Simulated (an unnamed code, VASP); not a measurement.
## SnS2 (Berndtite-2T) in two plane-wave programs

Wanted: the spread between two codes on one cell, functional and k mesh. The cell is taken from a series of runs on this material, whose earlier steps may have relaxed, scaled, displaced or heated it; both programs get it as it stands.

Method: plane waves, with VASP 6.6.1 beside it; PBE with D3(BJ), in the unnamed code.

## (1) Set-up

It takes space group P-3m1 (No. 164, trigonal). Conventional cell: a = 3.660 Å, b = 3.660 Å, c = 6.039 Å, α = 90.00°, β = 90.00°, γ = 120.00°. S has 3 Sn at 2.58 Å nearest. Nearest to Sn lie 6 S at 2.58 Å. Farther neighbours and most contacts between anions are not listed.

Coordinates:

```xyz
3
Lattice="3.6602 0.0000 0.0000 -1.8301 3.1698 0.0000 0.0000 0.0000 6.0389" Properties=species:S:1:pos:R:3 pbc="T T T"
S     0.0000    2.1132    1.4865
S     1.8301    1.0566    4.5524
Sn    0.0000    0.0000    0.0000
```

## (2) VASP: zone-centre phonons, PBE with D3(BJ)

Second derivatives magnify differences that forces hide, and they need a tight electronic threshold.

Lines of VASP's logs that name or quote its potential files are left out.

INCAR reads:

```
SYSTEM = SnS2
PREC = Accurate
ENCUT = 500
EDIFF = 1E-08
NELM = 120
ISMEAR = 0
SIGMA = 0.01
LREAL = .FALSE.
ALGO = Normal
GGA = PE
IVDW = 12
NBANDS = 19
LORBIT = 11
LWAVE = .FALSE.
LCHARG = .FALSE.
ISIF = 2
IBRION = 6
NFREE = 2
POTIM = 0.015
NSW = 1
LASPH = .TRUE.
GGA_COMPAT = .FALSE.
EFERMI = MIDGAP
KPAR = 2
```

POSCAR reads:

```
SnS2
1.0
    3.6602236909      0.0000000000      0.0000000000
   -1.8301118454      3.1698466999      0.0000000000
    0.0000000000      0.0000000000      6.0389148167
S Sn
2 1
Direct
    0.3333333334      0.6666666666      0.2461533544
    0.6666666666      0.3333333334      0.7538466456
    0.0000000000      0.0000000000      0.0000000000
```

KPOINTS reads:

```
Automatic mesh
0
Gamma
12 12 8
0 0 0
```

The projector-augmented-wave data sets are S and Sn_d (PBE family, release 64).

Started as:

```bash
$ mpirun -np 2 vasp_std
```

Numbers of over 12 decimals in the logs are rounded to 6 here.

The log of the run:

```text
[banner, memory and clock lines left out]
running    2 mpi-ranks, on    1 nodes
 distrk:  each k-point on    1 cores,    2 groups
 distr:  one band on    1 cores,    1 groups

 POSCAR found type information on POSCAR S Sn
 POSCAR found :  2 types and       3 ions
 LDA part: xc-table for (Slater+PW92), standard interpolation
 POSCAR, INCAR and KPOINTS ok, starting setup
 FFT: planning ... GRIDC
 FFT: planning ... GRID_SOFT
 FFT: planning ... GRID
 WAVECAR not read
 entering main loop
       N       E                     dE             d eps       ncg     rms          rms(c)
DAV:   1     0.205206438025E+03    0.20521E+03   -0.12261E+04  5110   0.157E+03
DAV:   2     0.988571942367E+01   -0.19532E+03   -0.18849E+03  5441   0.394E+02
DAV:   3    -0.128230551508E+02   -0.22709E+02   -0.22106E+02  5957   0.119E+02
DAV:   4    -0.136617331673E+02   -0.83868E+00   -0.83673E+00  6197   0.239E+01
DAV:   5    -0.136850033052E+02   -0.23270E-01   -0.23267E-01  7125   0.402E+00    0.853E+00
DAV:   6    -0.132058943063E+02    0.47911E+00   -0.10357E+00  7603   0.111E+01    0.618E+00
DAV:   7    -0.131827837065E+02    0.23111E-01   -0.29031E-01  6033   0.344E+00    0.205E+00
DAV:   8    -0.131823049409E+02    0.47877E-03   -0.27394E-02  6647   0.163E+00    0.644E-01
DAV:   9    -0.131827011560E+02   -0.39622E-03   -0.28695E-03  5874   0.413E-01    0.161E-01
DAV:  10    -0.131826942058E+02    0.69502E-05   -0.37488E-04  6515   0.135E-01    0.761E-02
DAV:  11    -0.131827476652E+02   -0.53459E-04   -0.83155E-05  5456   0.570E-02    0.248E-02
DAV:  12    -0.131827471399E+02    0.52535E-06   -0.35936E-06  6619   0.133E-02    0.158E-02
DAV:  13    -0.131827491486E+02   -0.20088E-05   -0.40578E-06  5440   0.143E-02    0.607E-03
DAV:  14    -0.131827491504E+02   -0.17894E-08   -0.12655E-07  6371   0.244E-03    0.142E-03
DAV:  15    -0.131827491324E+02    0.18046E-07   -0.23116E-08  4791   0.125E-03    0.726E-04
DAV:  16    -0.131827491358E+02   -0.34652E-08   -0.77891E-09  4660   0.582E-04
   1 F= -.14130837E+02 E0= -.14130837E+02  d E =0.000000E+00
[... from here on, the cycles between the ionic steps are left out ...]
   2 F= -.14130406E+02 E0= -.14130406E+02  d E =0.000000E+00
   3 F= -.14130406E+02 E0= -.14130406E+02  d E =0.000000E+00
   4 F= -.14129610E+02 E0= -.14129610E+02  d E =0.000000E+00
   5 F= -.14129845E+02 E0= -.14129845E+02  d E =0.000000E+00
   6 F= -.14130150E+02 E0= -.14130150E+02  d E =0.000000E+00
   7 F= -.14130150E+02 E0= -.14130150E+02  d E =0.000000E+00
   8 F= -.14128876E+02 E0= -.14128876E+02  d E =0.000000E+00
 Finite differences progress:
  Degree of freedom:   4/  4
  Displacement:        1/  2
  Total:               7/  8
 bond charge predicted
       N       E                     dE             d eps       ncg     rms          rms(c)
DAV:   1    -0.131688803087E+02    0.11905E-01   -0.43383E+00  6507   0.119E+01    0.590E-01
DAV:   2    -0.131808401946E+02   -0.11960E-01   -0.14156E-01  7299   0.269E+00    0.241E-01
DAV:   3    -0.131809141952E+02   -0.74001E-04   -0.32135E-03  6032   0.471E-01    0.104E-01
DAV:   4    -0.131808259128E+02    0.88282E-04   -0.20881E-04  7360   0.106E-01    0.629E-02
DAV:   5    -0.131807824773E+02    0.43436E-04   -0.12582E-04  5776   0.828E-02    0.376E-02
DAV:   6    -0.131807846626E+02   -0.21853E-05   -0.25841E-05  6684   0.367E-02    0.309E-02
DAV:   7    -0.131807853317E+02   -0.66908E-06   -0.70191E-06  5419   0.154E-02    0.287E-03
DAV:   8    -0.131807855334E+02   -0.20167E-06   -0.63382E-07  5959   0.655E-03    0.673E-03
DAV:   9    -0.131807855397E+02   -0.63155E-08   -0.39434E-08  5996   0.141E-03
   9 F= -.14128876E+02 E0= -.14128876E+02  d E =0.000000E+00
 Finite differences progress:
  Degree of freedom:   4/  4
  Displacement:        2/  2
  Total:               8/  8
```

From OUTCAR (step 2):

```text
ion  position               nearest neighbor table
   1  0.333  0.667  0.246-   3 2.58   3 2.58   3 2.58
   2  0.667  0.333  0.754-   3 2.58   3 2.58   3 2.58
   3  0.000  0.000  0.000-   2 2.58   1 2.58   2 2.58   1 2.58   1 2.58   2 2.58

  LATTYP: Found a hexagonal cell.
 ALAT       =     3.6602236909
 C/A-ratio  =     1.6498758892

 Subroutine GETGRP returns: Found 12 space group operations
 (whereof 12 operations were pure point group operations)

The static configuration has the point symmetry D_3d.

 Found    131 irreducible k-points:

   k-points           NKPTS =    131   k-points in BZ     NKDIM =    131   number of bands    NBANDS=     19

   dimension x,y,z NGX =    28 NGY =   28 NGZ =   48
   dimension x,y,z NGXF=    56 NGYF=   56 NGZF=   96

   ENCUT  =  500.0 eV  36.75 Ry    6.06 a.u.   6.67  6.67 11.01*2*pi/ulx,y,z

   NELECT =      26.0000    total number of electrons

 k-points in reciprocal lattice and weights: Automatic mesh
   0.00000000  0.00000000  0.00000000       0.001
   0.08333333 -0.00000000  0.00000000       0.005
   0.16666667 -0.00000000  0.00000000       0.005
   0.25000000 -0.00000000  0.00000000       0.005
   0.33333333 -0.00000000  0.00000000       0.005
   0.41666667 -0.00000000  0.00000000       0.005
   0.50000000 -0.00000000  0.00000000       0.003
   0.08333333  0.08333333  0.00000000       0.005
   0.16666667  0.08333333  0.00000000       0.010
[...]
0.33333333  0.25000000  0.50000000       0.010
   0.33333333  0.33333333  0.50000000       0.002

 Edisp (eV)   -0.94809

 average (electrostatic) potential at core
       1 -86.0700       2 -86.1560       3-102.1630

 E-fermi :   4.9863

 k-point     1 :       0.0000    0.0000    0.0000
  band No.  band energies     occupation
    ...
      9       3.7273      2.00000
     10       3.7273      2.00000
     11       4.0443      2.00000
     12       4.0443      2.00000
     13       4.2023      2.00000
     14       6.2336      0.00000
     15       8.0360      0.00000
     16       9.7582      0.00000
     17       9.7582      0.00000
     18      13.1068      0.00000
    ...

 k-point     2 :       0.0833   -0.0000    0.0000
  band No.  band energies     occupation
    ...
      9       3.0484      2.00000
     10       3.4601      2.00000
     11       3.7430      2.00000
     12       4.1639      2.00000
     13       4.2177      2.00000
     14       6.6731      0.00000
     15       8.4339      0.00000
     16       9.5478      0.00000
     17       9.9060      0.00000
     18      13.1747      0.00000
    ...

 k-point     3 :       0.1667   -0.0000    0.0000
  band No.  band energies     occupation
    ...
      9       1.9339      2.00000
     10       3.0054      2.00000
     11       3.0153      2.00000
     12       4.1890      2.00000
     13       4.2289      2.00000
     14       7.1409      0.00000
     15       8.8120      0.00000
     16       9.8112      0.00000
     17      10.2356      0.00000
     18      12.2522      0.00000
    ...

 Edisp (eV)   -0.94809

  Total      -0.05761    -0.05761    -0.42053    -0.00000     0.00000     0.00000
  in kB      -1.31738    -1.31738    -9.61621    -0.00000     0.00000     0.00000
  external pressure =       -4.08 kB  Pullay stress =        0.00 kB

  energy-cutoff  :      500.00
  volume of cell :       70.07
      direct lattice vectors                 reciprocal lattice vectors
     3.660223691  0.000000000  0.000000000     0.273207346  0.157736335  0.000000000
    -1.830111845  3.169846700  0.000000000     0.000000000  0.315472669  0.000000000
     0.000000000  0.000000000  6.038914817     0.000000000  0.000000000  0.165592665

 POSITION                                       TOTAL-FORCE (eV/Angst)
 -----------------------------------------------------------------------------------
      0.00000      2.11323      1.48650         0.000000      0.000000     -0.137421
      1.83011      1.05662      4.55242         0.000000      0.000000     -0.124042
      0.00000      0.00000     -0.01500        -0.000000      0.000000      0.261463
 -----------------------------------------------------------------------------------
    total drift:                                0.000000      0.000000      0.000114

  FREE ENERGIE OF THE ION-ELECTRON SYSTEM (eV)
  ---------------------------------------------------
  free  energy   TOTEN  =       -14.1288760984 eV

  energy  without entropy=      -14.1288760984  energy(sigma->0) =      -14.12887610

 Eigenvectors and eigenvalues of the dynamical matrix
 ----------------------------------------------------

   1 f  =   10.113916 THz    63.547611 2PiTHz  337.363938 cm-1    41.827779 meV
             X         Y         Z           dx          dy          dz
      0.000000  2.113231  1.486499     0.000000    0.000000   -0.569718
      1.830112  1.056616  4.552416     0.000000    0.000000   -0.569718
      0.000000  0.000000  0.000000    -0.000000   -0.000000    0.592320

   2 f  =    9.164006 THz    57.579150 2PiTHz  305.678346 cm-1    37.899268 meV
             X         Y         Z           dx          dy          dz
      0.000000  2.113231  1.486499     0.000000   -0.000000    0.707107
      1.830112  1.056616  4.552416    -0.000000    0.000000   -0.707107
      0.000000  0.000000  0.000000    -0.000000   -0.000000    0.000000

   3 f  =    5.975490 THz    37.545109 2PiTHz  199.320879 cm-1    24.712628 meV
             X         Y         Z           dx          dy          dz
      0.000000  2.113231  1.486499     0.226148    0.522639   -0.000000
      1.830112  1.056616  4.552416     0.226148    0.522639   -0.000000
      0.000000  0.000000  0.000000    -0.235413   -0.544051   -0.000000

   4 f  =    5.975490 THz    37.545109 2PiTHz  199.320879 cm-1    24.712628 meV
             X         Y         Z           dx          dy          dz
      0.000000  2.113231  1.486499    -0.522639    0.226148    0.000000
      1.830112  1.056616  4.552416    -0.522639    0.226148   -0.000000
      0.000000  0.000000  0.000000     0.544051   -0.235413   -0.000000

   5 f  =    5.942305 THz    37.336600 2PiTHz  198.213943 cm-1    24.575386 meV
             X         Y         Z           dx          dy          dz
      0.000000  2.113231  1.486499     0.280809    0.648958    0.000000
      1.830112  1.056616  4.552416    -0.280809   -0.648958   -0.000000
      0.000000  0.000000  0.000000     0.000000    0.000000    0.000000

   6 f  =    5.942305 THz    37.336600 2PiTHz  198.213943 cm-1    24.575386 meV
             X         Y         Z           dx          dy          dz
      0.000000  2.113231  1.486499     0.648958   -0.280809   -0.000000
      1.830112  1.056616  4.552416    -0.648958    0.280809    0.000000
      0.000000  0.000000  0.000000    -0.000000   -0.000000    0.000000

   7 f/i=    0.000978 THz     0.006143 2PiTHz    0.032613 cm-1     0.004043 meV
             X         Y         Z           dx          dy          dz
      0.000000  2.113231  1.486499     0.000000    0.000000    0.418834
      1.830112  1.056616  4.552416     0.000000    0.000000    0.418834
      0.000000  0.000000  0.000000     0.000000    0.000000    0.805703

   8 f/i=    0.004129 THz     0.025941 2PiTHz    0.137716 cm-1     0.017075 meV
             X         Y         Z           dx          dy          dz
      0.000000  2.113231  1.486499     0.347201   -0.234855    0.000000
      1.830112  1.056616  4.552416     0.347201   -0.234855    0.000000
      0.000000  0.000000  0.000000     0.667073   -0.451224    0.000000

   9 f/i=    0.004129 THz     0.025941 2PiTHz    0.137716 cm-1     0.017075 meV
             X         Y         Z           dx          dy          dz
      0.000000  2.113231  1.486499     0.234855    0.347201   -0.000000
      1.830112  1.056616  4.552416     0.234855    0.347201   -0.000000
      0.000000  0.000000  0.000000     0.451224    0.667073   -0.000000

 ELASTIC MODULI CONTR FROM IONIC RELAXATION (kBar)
 Direction    XX          YY          ZZ          XY          YZ          ZX
 --------------------------------------------------------------------------------
 XX        -176.7938   -171.1610   -410.0059     -0.0000     31.7699      0.0000
 YY        -171.1610   -176.7938   -410.0059     -0.0000    -31.7699     -0.0000
 ZZ        -410.0059   -410.0059   -966.2453     -0.0000     -0.0000      0.0000
 XY          -0.0000     -0.0000     -0.0000     -2.8164     -0.0000     31.7699
 YZ          31.7699    -31.7699     -0.0000     -0.0000   -358.3759     -0.0000
 ZX           0.0000     -0.0000      0.0000     31.7699     -0.0000   -358.3758
 --------------------------------------------------------------------------------

 total charge
# of ion       s       p       d       tot
------------------------------------------
    1        1.366   2.333   0.000   3.698
    2        1.366   2.333   0.000   3.698
    3        1.021   1.029  10.139  12.189
--------------------------------------------------
tot          3.753   5.694  10.139  19.586

[... 3 further parts left out ...]
```

CONTCAR:

```
SnS2
   1.00000000000000
     3.6602236909000001    0.0000000000000000    0.0000000000000000
    -1.8301118454000000    3.1698466998999999    0.0000000000000000
     0.0000000000000000    0.0000000000000000    6.0389148167000002
  S               Sn
     2     1
Direct
     0.3333333333999988    0.6666666666000012    0.2461533544000005
     0.6666666666000012    0.3333333333999988    0.7538466455999995
     0.0000000000000000    0.0000000000000000   -0.0024838899794577
```

The last energy, forces, stress and levels in OUTCAR belong to the last displaced cell, not to the cell of POSCAR.

Levels, forces or a CONTCAR printed for this step are those of its last displaced cell, not of the structure at rest.

(Part 1 of 2 ends here.)

[Lines on the potential files, build, host, timing and source positions are cut from VASP's logs without a mark.]

[Logs are printed without paths, hosts, clocks, repeated set-up lines and the standing remarks that a program may print on its own settings, such as how far it seeks lower states.]

[Hosts, paths, dates, database ids (printed as entryN), source tags and the programs' standing remarks are cut or masked in the printed files.]

[VASP runs that did not converge can be left out without a line of their own.]
